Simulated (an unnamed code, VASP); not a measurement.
**ZnAg: VASP beside the unnamed code**

Aim: how closely do two programs agree when they are given the same cell, functional and k mesh? The cell is taken from a series of VASP runs on this material, whose earlier steps may have relaxed, scaled or displaced it; both programs get it as it stands.

Main program and level: unnamed code; plane waves, with VASP 6.6.1 beside it; relaxation of cell and atoms at LDA.

### Step 1. Set-up

The structure is cubic, space group Pm-3m (No. 221). Conventional cell: a = 3.080 Å, b = 3.080 Å, c = 3.080 Å, α = 90.00°, β = 90.00°, γ = 90.00°. Nearest to Ag lie 8 Zn at 2.67 Å. Nearest to Zn lie 8 Ag at 2.67 Å. Farther neighbours are not listed.

### Step 2. VASP: relaxation of cell and atoms, LDA

The relaxed volume is the usual yardstick between codes: its relative difference is about their pressure difference at one cell divided by the bulk modulus.

Lines of VASP's logs that name or quote its potential files are left out.

Contents of INCAR:

```
SYSTEM = ZnAg
PREC = Accurate
ENCUT = 450
EDIFF = 1E-06
NELM = 100
ISMEAR = 1
SIGMA = 0.15
LREAL = .FALSE.
ALGO = Normal
GGA = CA
NBANDS = 17
LASPH = .TRUE.
LORBIT = 11
LWAVE = .FALSE.
LCHARG = .FALSE.
KPAR = 4
IBRION = 2
NSW = 50
ISIF = 3
EDIFFG = -0.006
```

Contents of POSCAR:

```
ZnAg
1.0
    3.0800959776      0.0000000000      0.0000000000
    0.0000000000      3.0800959776      0.0000000000
    0.0000000000      0.0000000000      3.0800959776
Ag Zn
1 1
Direct
    0.0000000000      0.0000000000      0.0000000000
    0.5000000000      0.5000000000      0.5000000000
```

Contents of KPOINTS:

```
Automatic mesh
0
Gamma
14 14 14
0 0 0
```

PAW data sets: Ag and Zn (LDA family, release 64).

Started as:

```bash
$ mpirun -np 4 vasp_std
```

Numbers of over 12 decimals in the logs are rounded to 6 here.

The log of the run:

```text
[banner, memory and clock lines left out]
running    4 mpi-ranks, on    1 nodes
 distrk:  each k-point on    1 cores,    4 groups
 distr:  one band on    1 cores,    1 groups

 POSCAR found type information on POSCAR AgZn
 POSCAR found :  2 types and       2 ions
 LDA part: xc-table for (Slater(with rela. corr.)+CA(PZ))
 , standard interpolation
 POSCAR, INCAR and KPOINTS ok, starting setup
 FFT: planning ... GRIDC
 FFT: planning ... GRID_SOFT
 FFT: planning ... GRID
 WAVECAR not read
 entering main loop
       N       E                     dE             d eps       ncg     rms          rms(c)
DAV:   1     0.113158539990E+03    0.11316E+03   -0.10709E+04  4208   0.160E+03
DAV:   2    -0.267633306451E+01   -0.11583E+03   -0.11189E+03  4135   0.297E+02
DAV:   3    -0.634929743379E+01   -0.36730E+01   -0.36583E+01  4591   0.628E+01
DAV:   4    -0.637335763755E+01   -0.24060E-01   -0.24055E-01  4602   0.444E+00
DAV:   5    -0.637360756451E+01   -0.24993E-03   -0.24992E-03  4625   0.464E-01    0.778E+00
DAV:   6    -0.583360405195E+01    0.54000E+00   -0.19178E+00  4299   0.180E+01    0.489E+00
DAV:   7    -0.580596271092E+01    0.27641E-01   -0.31990E-02  5294   0.453E+00    0.269E+00
DAV:   8    -0.579263956122E+01    0.13323E-01   -0.83338E-03  4320   0.102E+00    0.135E-01
DAV:   9    -0.579256944380E+01    0.70117E-04   -0.14971E-04  5484   0.348E-01    0.457E-02
DAV:  10    -0.579257315684E+01   -0.37130E-05   -0.35864E-05  4976   0.716E-02    0.118E-02
DAV:  11    -0.579257173353E+01    0.14233E-05   -0.64679E-06  4278   0.340E-02    0.266E-03
DAV:  12    -0.579257174582E+01   -0.12295E-07   -0.12358E-07  2132   0.398E-03
   1 F= -.57925717E+01 E0= -.57929056E+01  d E =-.579257E+01
 curvature:   0.00 expect dE= 0.000E+00 dE for cont linesearch  0.000E+00
 trial: gam= 0.00000 g(F)=  0.000E+00 g(S)=  0.233E-04 ort = 0.000E+00 (trialstep = 0.100E+01)
 search vector abs. value=  0.233E-04
 bond charge predicted
       N       E                     dE             d eps       ncg     rms          rms(c)
DAV:   1    -0.579312422742E+01   -0.55249E-03   -0.66345E-03  4207   0.143E+00    0.157E-01
DAV:   2    -0.579261829333E+01    0.50593E-03   -0.15323E-03  4278   0.820E-01    0.522E-02
DAV:   3    -0.579258949022E+01    0.28803E-04   -0.30226E-05  4266   0.601E-02    0.314E-02
DAV:   4    -0.579257663532E+01    0.12855E-04   -0.61858E-06  4928   0.790E-02    0.412E-03
DAV:   5    -0.579257635321E+01    0.28211E-06   -0.17042E-06  2758   0.246E-02
   2 F= -.57925764E+01 E0= -.57929112E+01  d E =-.460739E-05
 trial-energy change:   -0.000005  1 .order   -0.000008   -0.000023    0.000007
 step:   0.7793(harm=  0.7793)  dis= 0.00000  next Energy=    -5.792581 (dE=-0.907E-05)
 reached required accuracy - stopping structural energy minimisation
```

From OUTCAR (step 2):

```text
ion  position               nearest neighbor table
   1  0.000  0.000  0.000-   2 2.67   2 2.67   2 2.67   2 2.67   2 2.67   2 2.67   2 2.67   2 2.67

  LATTYP: Found a simple cubic cell.
 ALAT       =     3.0800959776

 Subroutine GETGRP returns: Found 48 space group operations
 (whereof 48 operations were pure point group operations)

The static configuration has the point symmetry O_h .

 Found    120 irreducible k-points:

   k-points           NKPTS =    120   k-points in BZ     NKDIM =    120   number of bands    NBANDS=     17

   dimension x,y,z NGX =    24 NGY =   24 NGZ =   24
   dimension x,y,z NGXF=    48 NGYF=   48 NGZF=   48

   ENCUT  =  450.0 eV  33.07 Ry    5.75 a.u.   5.33  5.33  5.33*2*pi/ulx,y,z

   NELECT =      23.0000    total number of electrons

 k-points in reciprocal lattice and weights: Automatic mesh
   0.00000000  0.00000000  0.00000000       0.000
   0.07142857  0.00000000  0.00000000       0.002
   0.14285714  0.00000000  0.00000000       0.002
   0.21428571  0.00000000  0.00000000       0.002
   0.28571429  0.00000000  0.00000000       0.002
   0.35714286  0.00000000  0.00000000       0.002
   0.42857143  0.00000000  0.00000000       0.002
   0.50000000  0.00000000  0.00000000       0.001
   0.07142857  0.07142857  0.00000000       0.004
[...]
0.50000000  0.50000000  0.42857143       0.002
   0.50000000  0.50000000  0.50000000       0.000

 average (electrostatic) potential at core
       1 -73.2778       2 -33.9104

 E-fermi :   7.0364

 k-point     1 :       0.0000    0.0000    0.0000
  band No.  band energies     occupation
    ...
      7       1.2652      2.00000
      8       1.2652      2.00000
      9       2.5261      2.00000
     10       2.5261      2.00000
     11       2.5261      2.00000
     12      12.4227      0.00000
     13      12.4227      0.00000
     14      12.4227      0.00000
     15      18.1547      0.00000
     16      18.6807      0.00000
    ...

 k-point     2 :       0.0714    0.0000    0.0000
  band No.  band energies     occupation
    ...
      7       1.2498      2.00000
      8       1.2858      2.00000
      9       2.4729      2.00000
     10       2.4729      2.00000
     11       2.5178      2.00000
     12      11.7230      0.00000
     13      12.5787      0.00000
     14      12.5787      0.00000
     15      18.3331      0.00000
     16      18.6630      0.00000
    ...

 k-point     3 :       0.1429    0.0000    0.0000
  band No.  band energies     occupation
    ...
      7       1.2051      2.00000
      8       1.3449      2.00000
      9       2.3283      2.00000
     10       2.3283      2.00000
     11       2.4945      2.00000
     12      10.2486      0.00000
     13      13.0317      0.00000
     14      13.0317      0.00000
     15      18.4209      0.00000
     16      18.6113      0.00000
    ...

  Total        0.0050784      0.0050784      0.0050784     -0.0000000     -0.0000000     -0.0000000
  in kB        0.2788090      0.2788090      0.2788090     -0.0000000     -0.0000000     -0.0000000
  external PRESSURE =       0.2788090 kB  Pullay stress =       0.0000000 kB

  energy-cutoff  :      450.00
  volume of cell :       29.18
      direct lattice vectors                 reciprocal lattice vectors
     3.078763427 -0.000000000  0.000000000     0.324805729 -0.000000000  0.000000000
     0.000000000  3.078763427  0.000000000     0.000000000  0.324805729  0.000000000
    -0.000000000 -0.000000000  3.078763427    -0.000000000 -0.000000000  0.324805729

 POSITION                                       TOTAL-FORCE (eV/Angst)
 -----------------------------------------------------------------------------------
      0.00000      0.00000      0.00000         0.000000      0.000000      0.000000
      1.53938      1.53938      1.53938        -0.000000     -0.000000      0.000000
 -----------------------------------------------------------------------------------
    total drift:                                0.000000      0.000000     -0.000000

  FREE ENERGIE OF THE ION-ELECTRON SYSTEM (eV)
  ---------------------------------------------------
  free  energy   TOTEN  =        -5.7925763532 eV

  energy  without entropy=       -5.7935810303  energy(sigma->0) =       -5.79291125

 reached required accuracy - stopping structural energy minimisation

 total charge
# of ion       s       p       d       tot
------------------------------------------
    1        0.467   0.430   9.112  10.009
    2        0.575   0.491   9.752  10.818
--------------------------------------------------
tot          1.042   0.922  18.864  20.828

[... 3 further parts left out ...]
```

CONTCAR:

```
ZnAg
   1.00000000000000
     3.0787634267113022   -0.0000000000000000    0.0000000000000000
     0.0000000000000000    3.0787634267113022    0.0000000000000000
    -0.0000000000000000   -0.0000000000000000    3.0787634267113022
  Ag              Zn
     1     1
Direct
     0.0000000000000000    0.0000000000000000    0.0000000000000000
     0.5000000000000000    0.5000000000000000    0.5000000000000000
```

This run has no spin polarisation. Its electron count is odd, so without a moment it is a metal by construction. The run keeps the 48 symmetry operations of its start, so it cannot find a distortion of lower symmetry.

### Step 3. The unnamed code: relaxation of cell and atoms, LDA

The unnamed code runs on its default PAW (the set named soft_2) files.

The same cell, functional (in two slightly different forms), mesh and smearing now go to the unnamed code, which takes its cutoff from its data sets.

Contents of input.yaml:

```yaml
crystal:
  lattice:
    - [3.0800959776, 0.0, 0.0]
    - [0.0, 3.0800959776, 0.0]
    - [0.0, 0.0, 3.0800959776]
  atoms:
    - { symbol: Ag, position: [0.0, 0.0, 0.0] }
    - { symbol: Zn, position: [0.5, 0.5, 0.5] }
hamiltonian:
  xc: lda
  pseudopotentials: { kind: paw }
kpoints:
  mp_grid: { grid: [14, 14, 14] }
scf:
  occupations: { method: methfessel_paxton, width: 0.15 }
relax:
  f_tol: 0.01
  max_steps: 60
  cell: { stress_tol: 0.05 }
output:
  forces: true
  stress: true
  write_density: true
  write_potential: true
  elf: true
  volumetric_format: npy
```

Started as:

```bash
$ dft run input.yaml --threads 4 --pin off --max-ram 9216MiB --backend cpu --events-out ev --progress --plain --runs-dir out
```

The log of the run:

```text
Engine: dft, x86_64-unknown-linux-gnu
Pseudopotentials: kind: paw
Pseudopotential: Ag, paw, valence charge 19, recommended cutoff 420 eV (normal), Ag.paw
Pseudopotential: Zn, paw, valence charge 12, recommended cutoff 420 eV (normal), Zn.paw
Functional definition: SPW92
  exchange = slater_x
  correlation = pw_c
Crystal: 2 atoms, lattice volume = 29.221 Å³
Basis set: ecut = 420 eV, 587 PW (Γ)
Bands: 20, of which v1, the nominal top of the filled ones, is band 16 counted from 1 (15 counted from 0)
Symmetry: 48 space group operations
Space group: Pm-3m (ITA 221), of the structure as read, at distance tolerance 3.1e-5 Å
k-points: 120 of 2744
Non-local potential: Ag, projectors of the file, l = 0: 3, l = 1: 2, l = 2: 2, l = 3: 1
Non-local potential: Zn, projectors of the file, l = 0: 2, l = 1: 2, l = 2: 3, l = 3: 1
PAW form: soft (Blöchl's): semilocal exchange-correlation on the pseudo side does not see the compensation charge
PAW frozen core: Ag, regenerated for the run's functional, and the local potential with it (the file was generated under x = pbe(κ = 0.804, μ = 0.219515), c = pbe(β = 0.066725))
PAW frozen core: Zn, regenerated for the run's functional, and the local potential with it (the file was generated under x = pbe(κ = 0.804, μ = 0.219515), c = pbe(β = 0.066725))
PAW one-centre angular grid: Ag, 590 points (default); XC on 64 Gauss nodes
PAW one-centre angular grid: Zn, 590 points (default); XC on 64 Gauss nodes
Initial density: superposition of atomic densities (neutral atoms: chi_scale 0, normalization atom), corrected by the library's trained network
Initial wavefunctions: pseudopotential atomic-orbital guess
Functional: x = slater, c = lda
SCF iter   1: F=—  HF=-10704.557277 eV  |F-HF|=—  |Δ(HF+E_count)|=         —  Δρ=1.13e-2  dr2=3.01e-2  ethr=1.77e-3  ⟨swp⟩=5.0  Hψ=9963  notcnv=0
preconditioner: auto → none  [insulator: Δε(μ)=0.126 eV  Ē_g=13.271 eV  σ=0.150 eV  W_gap=0.54  n_scr=6 (ndim 8)  ℏωp=32.9 eV  f_vac=0.000  D(μ)=0.26/eV (n_scr^D=0)  ε∞_Penn≈7.2]
SCF iter   2: F=—  HF=-10704.552737 eV  |F-HF|=—  |Δ(HF+E_count)|=   4.54e-3  S|Δr|=    0.00e0  Δρ=7.19e-3  dr2=1.25e-2  ethr=9.69e-5  ⟨swp⟩=2.6  Hψ=5364  notcnv=0  defer=28
SCF iter   3: F=—  HF=-10704.549440 eV  |F-HF|=—  |Δ(HF+E_count)|=   3.30e-3  S|Δr|=    0.00e0  Δρ=2.05e-3  dr2=3.33e-4  ethr=4.02e-5  ⟨swp⟩=2.1  Hψ=3144  notcnv=0  defer=28
SCF iter   4: F=—  HF=-10704.549495 eV  |F-HF|=—  |Δ(HF+E_count)|=   5.45e-5  S|Δr|=    0.00e0  Δρ=1.21e-3  dr2=1.88e-4  ethr=1.08e-6  ⟨swp⟩=2.0  Hψ=3686  notcnv=0  defer=28
SCF iter   5: F=—  HF=-10704.549438 eV  |F-HF|=—  |Δ(HF+E_count)|=   5.72e-5  S|Δr|=    0.00e0  Δρ=8.18e-5  dr2=1.18e-6  ethr=6.08e-7  ⟨swp⟩=2.0  Hψ=3300  notcnv=0  defer=28
SCF iter   6: F=—  HF=-10704.549419 eV  |F-HF|=—  |Δ(HF+E_count)|=   1.86e-5  S|Δr|=    0.00e0  Δρ=1.27e-5  dr2=3.29e-8  ethr=3.23e-10  ⟨swp⟩=7.6  Hψ=14282  notcnv=0
SCF iter   7: F=-10704.549419 eV  HF=-10704.549419 eV  |F-HF|=4.75e-10  |Δ(HF+E_count)|=   9.17e-9  S|Δr|=    0.00e0  Δρ=4.39e-6  dr2=1.76e-9  ethr=1.06e-10  ⟨swp⟩=4.7  Hψ=12934  notcnv=0
SCF 1 converged in 7 iterations: F = -10704.549419 eV  dr2 = 1.76e-9
  greatest PAW one-centre occupation: 1.003 electrons in one spin orbital (limit 2), on the Ag atom at site 0 (counted from 0), in its partial waves of l = 0
relax step   1: F+E_penalty+E_count = -10704.54941897 eV  Δ(F+E_penalty+E_count) = +0.000e0 eV  max|allowed force component| = 2.419e-29 eV/Å  Δτ_max = 0.0000 Å  P = -0.530 GPa  Ω = 29.221 Å³  (7 SCF iters, dr2 threshold 1.00e-7 eV, accepted)
[...]
relax step   2: F+E_penalty+E_count = -10704.54965076 eV  Δ(F+E_penalty+E_count) = -2.318e-4 eV  max|allowed force component| = 9.203e-31 eV/Å  Δτ_max = 0.0000 Å  P = +0.076 GPa  Ω = 29.087 Å³  energy of the carried Pulay correction = +4.025e-5 eV  (5 SCF iters, dr2 threshold 2.00e-7 eV, accepted)
[...]
relax step   3: F+E_penalty+E_count = -10704.54964964 eV  Δ(F+E_penalty+E_count) = +1.120e-6 eV  max|allowed force component| = 8.875e-31 eV/Å  Δτ_max = 0.0000 Å  P = -0.001 GPa  Ω = 29.103 Å³  energy of the carried Pulay correction = +3.523e-5 eV  (4 SCF iters, dr2 threshold 1.43e-8 eV, accepted)
[...]
relax step   4: F+E_penalty+E_count = -10704.54961245 eV  Δ(F+E_penalty+E_count) = +3.718e-5 eV  max|allowed force component| = 1.611e-30 eV/Å  Δτ_max = 0.0000 Å  P = -0.000 GPa  Ω = 29.103 Å³  stress off target by 3.88e-4 GPa  SCF on the basis re-selected at this cell (its energy is not comparable with the rows above)  (5 SCF iters)
basis re-selected at this cell: Δ(F+E_penalty+E_count) = +3.718e-5 eV, ΔP = +0.000 GPa vs the last step (what re-selecting the basis moved, of the pressure what is left beyond the Pulay correction that the steps carried, after the strain that the cell walked since its last selection, with what the two solves' SCF thresholds leave and, on support functions, any second-order correction that the steps lacked; it is no m [...]
SCF converged after 5 iterations
Stability not checked: this state was not tested for a lower state beside it, because cold or Methfessel-Paxton smearing, or corrected tetrahedra, fill the levels in a way that the test cannot read (fill_not_monotonic; see scf.lower_state_search)
Free energy (F): -10704.549612 eV
Harris-Foulkes:  -10704.549612 eV  (|F-HF|=3.64e-12)
Internal energy: -10704.550602 eV  (E = F + TS)
E sigma→0 (E₀):  -10704.549860 eV
Entropy (-TS):   0.000990 eV (0.495 meV/atom)
Fermi energy:    16.270178 eV
--- Per-component energies (eV) ---
  E_band       = -162.243098
  E_kinetic    = 660.722482
  E_local      = -3599.892851  (includes V_loc(G=0)·N_el)
  E_nonlocal   = 699.779634
  E_hartree    = 1587.128121
  E_xc         = -321.228474
  E_vxc        = -290.738201  (∫ρ·V_xc dr)
  E_paw        = -5523.597964  (= ΣΔE_a)
  E_vpaw       = -806.370221  (= ΣTr[D̂ρ^β])
  E_aug_tail   = -0.000148  (compensation charges beyond the density's cutoff)
  E_ewald      = -4209.743351
  E_core_change = 2.281949  (= ΣΔE_core)
  E_smearing   = 0.000990  (= −TS)
  E_closure    = -0.000000  (closes the sum)
  Σ components = -10704.549612   (vs F -10704.549612, Δ=0.00e0)
--- Forces (eV/Å), atoms counted from 1 ---
  atom   1  Ag     0.00000000    -0.00000000     0.00000000
  atom   2  Zn    -0.00000000     0.00000000    -0.00000000
  max |Σ_I F_I| component: 3.09e-30 eV/Å
--- Stress (GPa, compression-positive) ---
       -0.000388      -0.000000      -0.000000
       -0.000000      -0.000388       0.000000
       -0.000000       0.000000      -0.000388
  P = ⅓ Tr σ = -0.0004 GPa (-0.004 kbar)
--- Band table (eV; the first three rows and the last of 120) ---
  k-point 0: bands = [... 12 lower, 11.7891, 11.7891, 11.7891, 21.6451, 21.6451, 21.6451, 27.3700, 27.8840]
  k-point 1: bands = [... 12 lower, 11.7352, 11.7352, 11.7806, 20.9459, 21.8020, 21.8020, 27.5478, 27.8658]
  k-point 2: bands = [... 12 lower, 11.5885, 11.5885, 11.7566, 19.4724, 22.2573, 22.2573, 27.6323, 27.8117]
  k-point 119: bands = [... 12 lower, 12.2208, 12.2208, 18.0314, 20.4458, 20.4458, 20.4458, 21.2673, 21.2673]
--- Relaxed structure (3 steps of the walk, 3 accepted, 1 SCFs on fresh bases) ---
  F+E_penalty+E_count = -10704.54961245 eV   max|allowed force component| = 1.611e-30 eV/Å   (the final SCF, on the basis selected at the relaxed cell)
  cell:  # Å, volume = 29.1033 Å³
    - [3.075962, 0, 0]
    - [0, 3.075962, 0.0]
    - [0, 0.0, 3.075962]
  atoms:
    - { symbol: Ag, position: [0, 0, 0] }
    - { symbol: Zn, position: [0.5, 0.5, 0.5] }
```

Run time: 4.7 s. Hardware: 4 threads of Intel Xeon at 2.60GHz (Ice Lake), shared host; peak memory 0.46 GiB; 12 s of CPU time.

### Step 4. Comparison

Known differences besides the potentials themselves: the two LDA forms differ slightly; both relaxations stop at a tolerance, which leaves soft axes loose, and VASP keeps its plane-wave basis; the data sets hold 31 valence electrons in the unnamed code (default PAW (the set named soft_2) files) and 23 in VASP; the cutoff is 420 eV in the unnamed code and 450 eV in VASP; VASP's log shows a relativistic correction to its local exchange, the unnamed code's none; the unnamed code adds a Pulay correction to the stress that steers its cell, VASP none. Total energies have different zeros and are not compared.

The two programs side by side:

```csv
quantity,unnamed code,VASP,difference
volume (Å³),29.10,29.18,-0.27 %
"edge a after relaxation, in the typed setting (Å)",3.076,3.079,-0.09 %
```

The walks stopped with 0.00 GPa left in the unnamed code and 0.03 GPa in VASP; each walk ends within a tolerance, so the volume difference is uncertain by about these residues over the bulk modulus, most in soft cells.

### Step 5. Results

- difference in volume (relaxation of cell and atoms, LDA): -0.27 %

**Reading.** The difference in volume is -0.27 % (relaxation of cell and atoms, LDA), within the 1.2 % picked in this series as the mark of a large difference, as far as the stopping tolerances let one tell. How closely two codes agree says nothing of how well the functional describes the real material.

[Lines on the potential files, build, host, timing and source positions are cut from VASP's logs without a mark.]

[Logs are printed without paths, hosts, clocks, repeated set-up lines and the standing remarks that a program may print on its own settings, such as how far it seeks lower states.]

[Hosts, paths, dates, database ids (printed as entryN), source tags and the programs' standing remarks are cut or masked in the printed files.]
